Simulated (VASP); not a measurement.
## NaTl: single point with PBEsol

NaTl:

```
Na Tl
1.0
     0.00000    3.76004    3.76004
     3.76004    0.00000    3.76004
     3.76004    3.76004    0.00000
Na Tl
2 2
Direct
  0.50000 0.50000 0.50000
  0.75000 0.75000 0.75000
  0.00000 0.00000 0.00000
  0.25000 0.25000 0.25000
```

This cell differs from its parent crystal: volume scaled by 1.02.

| Item | Value |
| --- | --- |
| Program | VASP 6.6.1 |
| Task | single point |
| Functional | PBEsol |
| Potentials or basis | VASP PAW PBE potentials, release 64 (Na_pv, Tl_d) |
| Cutoff | 520 eV |
| k mesh | 10 × 10 × 10 |
| Occupations | fermi-dirac, width 0.05 eV |
| Spin | no spin polarisation |
| Dipole correction | no |
| Further INCAR settings | ALGO = Normal; EDIFF = 1e-06; NBANDS = 28 |

* Pressure: -0.4 GPa
* Band gap on the k mesh: zero (band 20 reaches 5.17 eV, above the bottom of band 21 at 4.00 eV)

Levels at points of the mesh, in eV from the Fermi level:
| k point | band 17 | band 18 | band 19 | band 20 | band 21 | band 22 | band 23 | band 24 |
| --- | --- | --- | --- | --- | --- | --- | --- | --- |
| (0.00, 0.00, 0.00) | -8.86 | -2.91 | 0.83 | 0.83 | 0.83 | 1.67 | 1.67 | 1.67 |
| (0.50, 0.00, 0.00) | -7.60 | -5.62 | -1.31 | -0.34 | -0.34 | 2.25 | 2.25 | 3.19 |
| (0.50, 0.50, 0.00) | -6.56 | -6.56 | -1.58 | -1.58 | -0.18 | -0.18 | 6.01 | 6.01 |

It took 60 s on 1 thread of Intel(R) Xeon(R) Platinum 8488C (Sapphire Rapids), on a shared host, peak memory 0.3 GiB.

Caveat: the PAW data sets were made with another functional, which shifts forces and pressure a little; spin-orbit coupling is left out, which moves the levels of the heavy elements.
